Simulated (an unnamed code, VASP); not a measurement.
# Sn in two plane-wave programs

One calculation is typed for both programs; each brings its own data sets. How far apart do they land? The cell is taken from a series of runs on this material, whose earlier steps may have relaxed, scaled, displaced or heated it; both programs get it as it stands.

Calculated with the unnamed code; plane waves, with VASP 6.6.1 beside it; LDA.

## Step 1: Set-up

The structure is tetragonal, space group I4_1/amd (No. 141). Conventional cell: a = 4.393 Å, b = 4.393 Å, c = 6.731 Å, α = 90.00°, β = 90.00°, γ = 90.00°. Sn has 4 Sn at 2.77 Å nearest. That group holds within 0.01 Å; judged at 0.001 Å it is C2/m (No. 12).

As a file:

```xyz
2
Lattice="0.0000 3.1066 3.3655 3.1066 0.0000 3.3655 3.1066 3.1066 0.0000" Properties=species:S:1:pos:R:3 pbc="T T T"
Sn    3.1062    3.1062    3.3654
Sn    4.6603    4.6603    5.0482
```

## Step 2: VASP: zone-centre phonons, LDA

Second derivatives magnify differences that forces hide, and they need a tight electronic threshold.

Lines of VASP's logs that name or quote its potential files are left out.

Contents of INCAR:

```
SYSTEM = Sn
PREC = Accurate
ENCUT = 500
EDIFF = 1E-08
NELM = 120
ISMEAR = 0
SIGMA = 0.015
LREAL = .FALSE.
ALGO = Normal
GGA = PW92
NBANDS = 20
LORBIT = 11
LWAVE = .FALSE.
LCHARG = .FALSE.
ISIF = 2
ISYM = 2
IBRION = 8
LASPH = .TRUE.
GGA_COMPAT = .FALSE.
KPAR = 2
```

Contents of POSCAR:

```
Sn
1.0
    0.0000000000      3.1066196071      3.3654519166
    3.1066196071      0.0000000000      3.3654519166
    3.1066196071      3.1066196071      0.0000000000
Sn
2
Direct
    0.4999981396      0.4999981396      0.4998682617
    0.7500018604      0.7500018604      0.7501317383
```

Contents of KPOINTS:

```
Points of the shifted mesh
1728
Reciprocal
 0.0416666667  0.0416666667  0.0416666667 1
 0.0416666667  0.0416666667  0.1250000000 1
 0.0416666667  0.0416666667  0.2083333333 1
 0.0416666667  0.0416666667  0.2916666667 1
 0.0416666667  0.0416666667  0.3750000000 1
 0.0416666667  0.0416666667  0.4583333333 1
 0.0416666667  0.0416666667  0.5416666667 1
 0.0416666667  0.0416666667  0.6250000000 1
 0.0416666667  0.0416666667  0.7083333333 1
 0.0416666667  0.0416666667  0.7916666667 1
 0.0416666667  0.0416666667  0.8750000000 1
 0.0416666667  0.0416666667  0.9583333333 1
 0.0416666667  0.1250000000  0.0416666667 1
 0.0416666667  0.1250000000  0.1250000000 1
 0.0416666667  0.1250000000  0.2083333333 1
 0.0416666667  0.1250000000  0.2916666667 1
 0.0416666667  0.1250000000  0.3750000000 1
 0.0416666667  0.1250000000  0.4583333333 1
 0.0416666667  0.1250000000  0.5416666667 1
 0.0416666667  0.1250000000  0.6250000000 1
 0.0416666667  0.1250000000  0.7083333333 1
 0.0416666667  0.1250000000  0.7916666667 1
 0.0416666667  0.1250000000  0.8750000000 1
 0.0416666667  0.1250000000  0.9583333333 1
 0.0416666667  0.2083333333  0.0416666667 1
 0.0416666667  0.2083333333  0.1250000000 1
 0.0416666667  0.2083333333  0.2083333333 1
 0.0416666667  0.2083333333  0.2916666667 1
 0.0416666667  0.2083333333  0.3750000000 1
 0.0416666667  0.2083333333  0.4583333333 1
 0.0416666667  0.2083333333  0.5416666667 1
 0.0416666667  0.2083333333  0.6250000000 1
 0.0416666667  0.2083333333  0.7083333333 1
 0.0416666667  0.2083333333  0.7916666667 1
 0.0416666667  0.2083333333  0.8750000000 1
 0.0416666667  0.2083333333  0.9583333333 1
 0.0416666667  0.2916666667  0.0416666667 1
 0.0416666667  0.2916666667  0.1250000000 1
 0.0416666667  0.2916666667  0.2083333333 1
 0.0416666667  0.2916666667  0.2916666667 1
 0.0416666667  0.2916666667  0.3750000000 1
 0.0416666667  0.2916666667  0.4583333333 1
 0.0416666667  0.2916666667  0.5416666667 1
 0.0416666667  0.2916666667  0.6250000000 1
 0.0416666667  0.2916666667  0.7083333333 1
 0.0416666667  0.2916666667  0.7916666667 1
 0.0416666667  0.2916666667  0.8750000000 1
 0.0416666667  0.2916666667  0.9583333333 1
 0.0416666667  0.3750000000  0.0416666667 1
 0.0416666667  0.3750000000  0.1250000000 1
 0.0416666667  0.3750000000  0.2083333333 1
 0.0416666667  0.3750000000  0.2916666667 1
 0.0416666667  0.3750000000  0.3750000000 1
 0.0416666667  0.3750000000  0.4583333333 1
 0.0416666667  0.3750000000  0.5416666667 1
 0.0416666667  0.3750000000  0.6250000000 1
 0.0416666667  0.3750000000  0.7083333333 1
 0.0416666667  0.3750000000  0.7916666667 1
 0.0416666667  0.3750000000  0.8750000000 1
 0.0416666667  0.3750000000  0.9583333333 1
 0.0416666667  0.4583333333  0.0416666667 1
 0.0416666667  0.4583333333  0.1250000000 1
 0.0416666667  0.4583333333  0.2083333333 1
 0.0416666667  0.4583333333  0.2916666667 1
 0.0416666667  0.4583333333  0.3750000000 1
 0.0416666667  0.4583333333  0.4583333333 1
 0.0416666667  0.4583333333  0.5416666667 1
 0.0416666667  0.4583333333  0.6250000000 1
 0.0416666667  0.4583333333  0.7083333333 1
 0.0416666667  0.4583333333  0.7916666667 1
 0.0416666667  0.4583333333  0.8750000000 1
 0.0416666667  0.4583333333  0.9583333333 1
 0.0416666667  0.5416666667  0.0416666667 1
 0.0416666667  0.5416666667  0.1250000000 1
 0.0416666667  0.5416666667  0.2083333333 1
 0.0416666667  0.5416666667  0.2916666667 1
 0.0416666667  0.5416666667  0.3750000000 1
 0.0416666667  0.5416666667  0.4583333333 1
 0.0416666667  0.5416666667  0.5416666667 1
 0.0416666667  0.5416666667  0.6250000000 1
 0.0416666667  0.5416666667  0.7083333333 1
 0.0416666667  0.5416666667  0.7916666667 1
 0.0416666667  0.5416666667  0.8750000000 1
 0.0416666667  0.5416666667  0.9583333333 1
 0.0416666667  0.6250000000  0.0416666667 1
 0.0416666667  0.6250000000  0.1250000000 1
 0.0416666667  0.6250000000  0.2083333333 1
 0.0416666667  0.6250000000  0.2916666667 1
 0.0416666667  0.6250000000  0.3750000000 1
 0.0416666667  0.6250000000  0.4583333333 1
 0.0416666667  0.6250000000  0.5416666667 1
 0.0416666667  0.6250000000  0.6250000000 1
 0.0416666667  0.6250000000  0.7083333333 1
 0.0416666667  0.6250000000  0.7916666667 1
 0.0416666667  0.6250000000  0.8750000000 1
 0.0416666667  0.6250000000  0.9583333333 1
 0.0416666667  0.7083333333  0.0416666667 1
 0.0416666667  0.7083333333  0.1250000000 1
 0.0416666667  0.7083333333  0.2083333333 1
 0.0416666667  0.7083333333  0.2916666667 1
 0.0416666667  0.7083333333  0.3750000000 1
 0.0416666667  0.7083333333  0.4583333333 1
 0.0416666667  0.7083333333  0.5416666667 1
 0.0416666667  0.7083333333  0.6250000000 1
 0.0416666667  0.7083333333  0.7083333333 1
 0.0416666667  0.7083333333  0.7916666667 1
 0.0416666667  0.7083333333  0.8750000000 1
 0.0416666667  0.7083333333  0.9583333333 1
 0.0416666667  0.7916666667  0.0416666667 1
 0.0416666667  0.7916666667  0.1250000000 1
 0.0416666667  0.7916666667  0.2083333333 1
 0.0416666667  0.7916666667  0.2916666667 1
[... 1390 lines left out ...]
 0.8750000000  0.4583333333  0.1250000000 1
 0.8750000000  0.4583333333  0.2083333333 1
 0.8750000000  0.4583333333  0.2916666667 1
 0.8750000000  0.4583333333  0.3750000000 1
 0.8750000000  0.4583333333  0.4583333333 1
 0.8750000000  0.4583333333  0.5416666667 1
 0.8750000000  0.4583333333  0.6250000000 1
 0.8750000000  0.4583333333  0.7083333333 1
 0.8750000000  0.4583333333  0.7916666667 1
 0.8750000000  0.4583333333  0.8750000000 1
 0.8750000000  0.4583333333  0.9583333333 1
 0.8750000000  0.5416666667  0.0416666667 1
 0.8750000000  0.5416666667  0.1250000000 1
 0.8750000000  0.5416666667  0.2083333333 1
 0.8750000000  0.5416666667  0.2916666667 1
 0.8750000000  0.5416666667  0.3750000000 1
 0.8750000000  0.5416666667  0.4583333333 1
 0.8750000000  0.5416666667  0.5416666667 1
 0.8750000000  0.5416666667  0.6250000000 1
 0.8750000000  0.5416666667  0.7083333333 1
 0.8750000000  0.5416666667  0.7916666667 1
 0.8750000000  0.5416666667  0.8750000000 1
 0.8750000000  0.5416666667  0.9583333333 1
 0.8750000000  0.6250000000  0.0416666667 1
 0.8750000000  0.6250000000  0.1250000000 1
 0.8750000000  0.6250000000  0.2083333333 1
 0.8750000000  0.6250000000  0.2916666667 1
 0.8750000000  0.6250000000  0.3750000000 1
 0.8750000000  0.6250000000  0.4583333333 1
 0.8750000000  0.6250000000  0.5416666667 1
 0.8750000000  0.6250000000  0.6250000000 1
 0.8750000000  0.6250000000  0.7083333333 1
 0.8750000000  0.6250000000  0.7916666667 1
 0.8750000000  0.6250000000  0.8750000000 1
 0.8750000000  0.6250000000  0.9583333333 1
 0.8750000000  0.7083333333  0.0416666667 1
 0.8750000000  0.7083333333  0.1250000000 1
 0.8750000000  0.7083333333  0.2083333333 1
 0.8750000000  0.7083333333  0.2916666667 1
 0.8750000000  0.7083333333  0.3750000000 1
 0.8750000000  0.7083333333  0.4583333333 1
 0.8750000000  0.7083333333  0.5416666667 1
 0.8750000000  0.7083333333  0.6250000000 1
 0.8750000000  0.7083333333  0.7083333333 1
 0.8750000000  0.7083333333  0.7916666667 1
 0.8750000000  0.7083333333  0.8750000000 1
 0.8750000000  0.7083333333  0.9583333333 1
 0.8750000000  0.7916666667  0.0416666667 1
 0.8750000000  0.7916666667  0.1250000000 1
 0.8750000000  0.7916666667  0.2083333333 1
 0.8750000000  0.7916666667  0.2916666667 1
 0.8750000000  0.7916666667  0.3750000000 1
 0.8750000000  0.7916666667  0.4583333333 1
 0.8750000000  0.7916666667  0.5416666667 1
 0.8750000000  0.7916666667  0.6250000000 1
 0.8750000000  0.7916666667  0.7083333333 1
 0.8750000000  0.7916666667  0.7916666667 1
 0.8750000000  0.7916666667  0.8750000000 1
 0.8750000000  0.7916666667  0.9583333333 1
 0.8750000000  0.8750000000  0.0416666667 1
 0.8750000000  0.8750000000  0.1250000000 1
 0.8750000000  0.8750000000  0.2083333333 1
 0.8750000000  0.8750000000  0.2916666667 1
 0.8750000000  0.8750000000  0.3750000000 1
 0.8750000000  0.8750000000  0.4583333333 1
 0.8750000000  0.8750000000  0.5416666667 1
 0.8750000000  0.8750000000  0.6250000000 1
 0.8750000000  0.8750000000  0.7083333333 1
 0.8750000000  0.8750000000  0.7916666667 1
 0.8750000000  0.8750000000  0.8750000000 1
 0.8750000000  0.8750000000  0.9583333333 1
 0.8750000000  0.9583333333  0.0416666667 1
 0.8750000000  0.9583333333  0.1250000000 1
 0.8750000000  0.9583333333  0.2083333333 1
 0.8750000000  0.9583333333  0.2916666667 1
 0.8750000000  0.9583333333  0.3750000000 1
 0.8750000000  0.9583333333  0.4583333333 1
 0.8750000000  0.9583333333  0.5416666667 1
 0.8750000000  0.9583333333  0.6250000000 1
 0.8750000000  0.9583333333  0.7083333333 1
 0.8750000000  0.9583333333  0.7916666667 1
 0.8750000000  0.9583333333  0.8750000000 1
 0.8750000000  0.9583333333  0.9583333333 1
 0.9583333333  0.0416666667  0.0416666667 1
 0.9583333333  0.0416666667  0.1250000000 1
 0.9583333333  0.0416666667  0.2083333333 1
 0.9583333333  0.0416666667  0.2916666667 1
 0.9583333333  0.0416666667  0.3750000000 1
 0.9583333333  0.0416666667  0.4583333333 1
 0.9583333333  0.0416666667  0.5416666667 1
 0.9583333333  0.0416666667  0.6250000000 1
 0.9583333333  0.0416666667  0.7083333333 1
 0.9583333333  0.0416666667  0.7916666667 1
 0.9583333333  0.0416666667  0.8750000000 1
 0.9583333333  0.0416666667  0.9583333333 1
 0.9583333333  0.1250000000  0.0416666667 1
 0.9583333333  0.1250000000  0.1250000000 1
 0.9583333333  0.1250000000  0.2083333333 1
 0.9583333333  0.1250000000  0.2916666667 1
 0.9583333333  0.1250000000  0.3750000000 1
 0.9583333333  0.1250000000  0.4583333333 1
 0.9583333333  0.1250000000  0.5416666667 1
 0.9583333333  0.1250000000  0.6250000000 1
 0.9583333333  0.1250000000  0.7083333333 1
 0.9583333333  0.1250000000  0.7916666667 1
 0.9583333333  0.1250000000  0.8750000000 1
 0.9583333333  0.1250000000  0.9583333333 1
 0.9583333333  0.2083333333  0.0416666667 1
 0.9583333333  0.2083333333  0.1250000000 1
 0.9583333333  0.2083333333  0.2083333333 1
 0.9583333333  0.2083333333  0.2916666667 1
 0.9583333333  0.2083333333  0.3750000000 1
 0.9583333333  0.2083333333  0.4583333333 1
 0.9583333333  0.2083333333  0.5416666667 1
 0.9583333333  0.2083333333  0.6250000000 1
 0.9583333333  0.2083333333  0.7083333333 1
 0.9583333333  0.2083333333  0.7916666667 1
 0.9583333333  0.2083333333  0.8750000000 1
 0.9583333333  0.2083333333  0.9583333333 1
 0.9583333333  0.2916666667  0.0416666667 1
 0.9583333333  0.2916666667  0.1250000000 1
 0.9583333333  0.2916666667  0.2083333333 1
 0.9583333333  0.2916666667  0.2916666667 1
 0.9583333333  0.2916666667  0.3750000000 1
 0.9583333333  0.2916666667  0.4583333333 1
 0.9583333333  0.2916666667  0.5416666667 1
 0.9583333333  0.2916666667  0.6250000000 1
 0.9583333333  0.2916666667  0.7083333333 1
 0.9583333333  0.2916666667  0.7916666667 1
 0.9583333333  0.2916666667  0.8750000000 1
 0.9583333333  0.2916666667  0.9583333333 1
 0.9583333333  0.3750000000  0.0416666667 1
 0.9583333333  0.3750000000  0.1250000000 1
 0.9583333333  0.3750000000  0.2083333333 1
 0.9583333333  0.3750000000  0.2916666667 1
 0.9583333333  0.3750000000  0.3750000000 1
 0.9583333333  0.3750000000  0.4583333333 1
 0.9583333333  0.3750000000  0.5416666667 1
 0.9583333333  0.3750000000  0.6250000000 1
 0.9583333333  0.3750000000  0.7083333333 1
 0.9583333333  0.3750000000  0.7916666667 1
 0.9583333333  0.3750000000  0.8750000000 1
 0.9583333333  0.3750000000  0.9583333333 1
 0.9583333333  0.4583333333  0.0416666667 1
 0.9583333333  0.4583333333  0.1250000000 1
 0.9583333333  0.4583333333  0.2083333333 1
 0.9583333333  0.4583333333  0.2916666667 1
 0.9583333333  0.4583333333  0.3750000000 1
 0.9583333333  0.4583333333  0.4583333333 1
 0.9583333333  0.4583333333  0.5416666667 1
 0.9583333333  0.4583333333  0.6250000000 1
 0.9583333333  0.4583333333  0.7083333333 1
 0.9583333333  0.4583333333  0.7916666667 1
 0.9583333333  0.4583333333  0.8750000000 1
 0.9583333333  0.4583333333  0.9583333333 1
 0.9583333333  0.5416666667  0.0416666667 1
 0.9583333333  0.5416666667  0.1250000000 1
 0.9583333333  0.5416666667  0.2083333333 1
 0.9583333333  0.5416666667  0.2916666667 1
 0.9583333333  0.5416666667  0.3750000000 1
 0.9583333333  0.5416666667  0.4583333333 1
 0.9583333333  0.5416666667  0.5416666667 1
 0.9583333333  0.5416666667  0.6250000000 1
 0.9583333333  0.5416666667  0.7083333333 1
 0.9583333333  0.5416666667  0.7916666667 1
 0.9583333333  0.5416666667  0.8750000000 1
 0.9583333333  0.5416666667  0.9583333333 1
 0.9583333333  0.6250000000  0.0416666667 1
 0.9583333333  0.6250000000  0.1250000000 1
 0.9583333333  0.6250000000  0.2083333333 1
 0.9583333333  0.6250000000  0.2916666667 1
 0.9583333333  0.6250000000  0.3750000000 1
 0.9583333333  0.6250000000  0.4583333333 1
 0.9583333333  0.6250000000  0.5416666667 1
 0.9583333333  0.6250000000  0.6250000000 1
 0.9583333333  0.6250000000  0.7083333333 1
 0.9583333333  0.6250000000  0.7916666667 1
 0.9583333333  0.6250000000  0.8750000000 1
 0.9583333333  0.6250000000  0.9583333333 1
 0.9583333333  0.7083333333  0.0416666667 1
 0.9583333333  0.7083333333  0.1250000000 1
 0.9583333333  0.7083333333  0.2083333333 1
 0.9583333333  0.7083333333  0.2916666667 1
 0.9583333333  0.7083333333  0.3750000000 1
 0.9583333333  0.7083333333  0.4583333333 1
 0.9583333333  0.7083333333  0.5416666667 1
 0.9583333333  0.7083333333  0.6250000000 1
 0.9583333333  0.7083333333  0.7083333333 1
 0.9583333333  0.7083333333  0.7916666667 1
 0.9583333333  0.7083333333  0.8750000000 1
 0.9583333333  0.7083333333  0.9583333333 1
 0.9583333333  0.7916666667  0.0416666667 1
 0.9583333333  0.7916666667  0.1250000000 1
 0.9583333333  0.7916666667  0.2083333333 1
 0.9583333333  0.7916666667  0.2916666667 1
 0.9583333333  0.7916666667  0.3750000000 1
 0.9583333333  0.7916666667  0.4583333333 1
 0.9583333333  0.7916666667  0.5416666667 1
 0.9583333333  0.7916666667  0.6250000000 1
 0.9583333333  0.7916666667  0.7083333333 1
 0.9583333333  0.7916666667  0.7916666667 1
 0.9583333333  0.7916666667  0.8750000000 1
 0.9583333333  0.7916666667  0.9583333333 1
 0.9583333333  0.8750000000  0.0416666667 1
 0.9583333333  0.8750000000  0.1250000000 1
 0.9583333333  0.8750000000  0.2083333333 1
 0.9583333333  0.8750000000  0.2916666667 1
 0.9583333333  0.8750000000  0.3750000000 1
 0.9583333333  0.8750000000  0.4583333333 1
 0.9583333333  0.8750000000  0.5416666667 1
 0.9583333333  0.8750000000  0.6250000000 1
 0.9583333333  0.8750000000  0.7083333333 1
 0.9583333333  0.8750000000  0.7916666667 1
 0.9583333333  0.8750000000  0.8750000000 1
 0.9583333333  0.8750000000  0.9583333333 1
 0.9583333333  0.9583333333  0.0416666667 1
 0.9583333333  0.9583333333  0.1250000000 1
 0.9583333333  0.9583333333  0.2083333333 1
 0.9583333333  0.9583333333  0.2916666667 1
 0.9583333333  0.9583333333  0.3750000000 1
 0.9583333333  0.9583333333  0.4583333333 1
 0.9583333333  0.9583333333  0.5416666667 1
 0.9583333333  0.9583333333  0.6250000000 1
 0.9583333333  0.9583333333  0.7083333333 1
 0.9583333333  0.9583333333  0.7916666667 1
 0.9583333333  0.9583333333  0.8750000000 1
 0.9583333333  0.9583333333  0.9583333333 1
```

PAW data sets: Sn_d (LDA family, release 64).

On the command line:

```bash
mpirun -np 2 vasp_std
```

Numbers of over 12 decimals in the logs are rounded to 6 here.

What it wrote:

```text
[banner, memory and clock lines left out]
running    2 mpi-ranks, on    1 nodes
 distrk:  each k-point on    1 cores,    2 groups
 distr:  one band on    1 cores,    1 groups

 POSCAR found type information on POSCAR Sn
 POSCAR found :  1 types and       2 ions
|                                                                             |
|               ----> ADVICE to this user running VASP <----                  |
|                                                                             |
|     You enforced a specific xc type in the INCAR file but a different       |
|     [... a line on the potential file left out ...]
|     I HOPE YOU KNOW WHAT YOU ARE DOING!                                     |
|                                                                             |

 LDA part: xc-table for (Slater(with rela. corr.)+PW92), standard interpolation
 POSCAR, INCAR and KPOINTS ok, starting setup
 FFT: planning ... GRIDC
 FFT: planning ... GRID_SOFT
 FFT: planning ... GRID
 WAVECAR not read
 entering main loop
       N       E                     dE             d eps       ncg     rms          rms(c)
DAV:   1     0.223296945004E+03    0.22330E+03   -0.14805E+04 69500   0.204E+03
DAV:   2     0.147936418213E+02   -0.20850E+03   -0.20468E+03 69328   0.445E+02
DAV:   3    -0.825584355482E+01   -0.23049E+02   -0.22898E+02 79008   0.143E+02
DAV:   4    -0.900039445805E+01   -0.74455E+00   -0.74415E+00 78404   0.292E+01
DAV:   5    -0.902613238613E+01   -0.25738E-01   -0.25737E-01 94492   0.530E+00    0.353E+00
DAV:   6    -0.892989582965E+01    0.96237E-01   -0.45913E-02 83816   0.229E+00    0.198E+00
DAV:   7    -0.888286465260E+01    0.47031E-01   -0.70809E-02 71492   0.235E+00    0.151E-01
DAV:   8    -0.888353894581E+01   -0.67429E-03   -0.60291E-03 80304   0.871E-01    0.567E-02
DAV:   9    -0.888361997442E+01   -0.81029E-04   -0.20602E-04 96220   0.112E-01    0.170E-02
DAV:  10    -0.888361799360E+01    0.19808E-05   -0.16192E-05 93044   0.443E-02    0.419E-03
DAV:  11    -0.888361826989E+01   -0.27629E-06   -0.13665E-06 75744   0.848E-03    0.209E-03
DAV:  12    -0.888361826366E+01    0.62291E-08   -0.74430E-08 91296   0.310E-03
   1 F= -.88836183E+01 E0= -.88836182E+01  d E =-.565479E-07
 Linear response reoptimize wavefunctions to high precision
DAV:   1    -0.888361826324E+01    0.41427E-09   -0.53897E-09 66772   0.709E-04
DAV:   2    -0.888361826330E+01   -0.55934E-10   -0.54602E-10 45516   0.275E-04
 Linear response DOF=           2
 Linear response progress:
  Degree of freedom:   1/  2
       N       E                     dE             d eps       ncg     rms          rms(c)
RMM:   1    -0.215938470350E+00   -0.21594E+00    0.67795E-01 86646   0.106E+01
RMM:   2    -0.222810310995E+00   -0.68718E-02   -0.20470E-02121004   0.121E+00    0.714E-02
RMM:   3    -0.222985470372E+00   -0.17516E-03   -0.17069E-03126812   0.334E-01    0.334E-02
RMM:   4    -0.222898065050E+00    0.87405E-04   -0.12216E-04126528   0.102E-01    0.107E-02
RMM:   5    -0.222897536092E+00    0.52896E-06   -0.16603E-05130450   0.332E-02    0.402E-03
RMM:   6    -0.222901136841E+00   -0.36007E-05   -0.13684E-06127499   0.964E-03    0.165E-03
RMM:   7    -0.222901316909E+00   -0.18007E-06   -0.21286E-07127633   0.344E-03    0.415E-04
RMM:   8    -0.222898926798E+00    0.23901E-05   -0.47105E-08131101   0.125E-03    0.249E-04
RMM:   9    -0.222897806760E+00    0.11200E-05   -0.34314E-09132986   0.479E-04    0.413E-05
RMM:  10    -0.222897994963E+00   -0.18820E-06   -0.80335E-09137513   0.205E-04    0.284E-05
RMM:  11    -0.222897919947E+00    0.75016E-07   -0.43592E-09133672   0.105E-04    0.719E-06
RMM:  12    -0.222897927424E+00   -0.74766E-08    0.71522E-09141093   0.609E-05    0.456E-06
 first order change of Fermi-energy  -0.24439E+00
 force on displaced ion       1 direction 1 :  -8.523  -0.061  -0.005
 Linear response progress:
  Degree of freedom:   2/  2
       N       E                     dE             d eps       ncg     rms          rms(c)
RMM:   1    -0.216764501644E+00   -0.21676E+00    0.56291E-01 86862   0.101E+01
RMM:   2    -0.223638255853E+00   -0.68738E-02   -0.20515E-02121218   0.121E+00    0.739E-02
RMM:   3    -0.223819952364E+00   -0.18170E-03   -0.17043E-03127015   0.335E-01    0.348E-02
RMM:   4    -0.223741537755E+00    0.78415E-04   -0.12323E-04127541   0.102E-01    0.106E-02
RMM:   5    -0.223744857924E+00   -0.33202E-05   -0.15909E-05130456   0.331E-02    0.379E-03
RMM:   6    -0.223747906448E+00   -0.30485E-05   -0.12949E-06126801   0.984E-03    0.156E-03
RMM:   7    -0.223747719083E+00    0.18736E-06   -0.23668E-07127486   0.363E-03    0.356E-04
RMM:   8    -0.223745152508E+00    0.25666E-05   -0.39592E-08131638   0.134E-03    0.211E-04
RMM:   9    -0.223743917968E+00    0.12345E-05    0.24192E-08132467   0.534E-04    0.443E-05
RMM:  10    -0.223744112463E+00   -0.19450E-06   -0.70873E-09137054   0.240E-04    0.332E-05
RMM:  11    -0.223743938748E+00    0.17371E-06    0.99208E-09132310   0.126E-04    0.952E-06
RMM:  12    -0.223743920819E+00    0.17929E-07    0.79227E-09141309   0.721E-05    0.539E-06
RMM:  13    -0.223743892055E+00    0.28764E-07    0.17375E-08135979   0.485E-05    0.158E-06
RMM:  14    -0.223743874474E+00    0.17581E-07    0.71908E-09146766   0.369E-05    0.530E-07
RMM:  15    -0.223743866632E+00    0.78417E-08    0.51776E-09132972   0.310E-05    0.169E-07
 first order change of Fermi-energy   0.13078E+01
 force on displaced ion       1 direction 3 :  -0.006  -0.006  -9.321
 Linear response finished
```

(Part 1 of 2 ends here.)

[Lines on the potential files, build, host, timing and source positions are cut from VASP's logs without a mark.]

[Logs are printed without paths, hosts, clocks, repeated set-up lines and the standing remarks that a program may print on its own settings, such as how far it seeks lower states.]

[Hosts, paths, dates, database ids (printed as entryN), source tags and the programs' standing remarks are cut or masked in the printed files.]

[VASP runs that did not converge can be left out without a line of their own.]
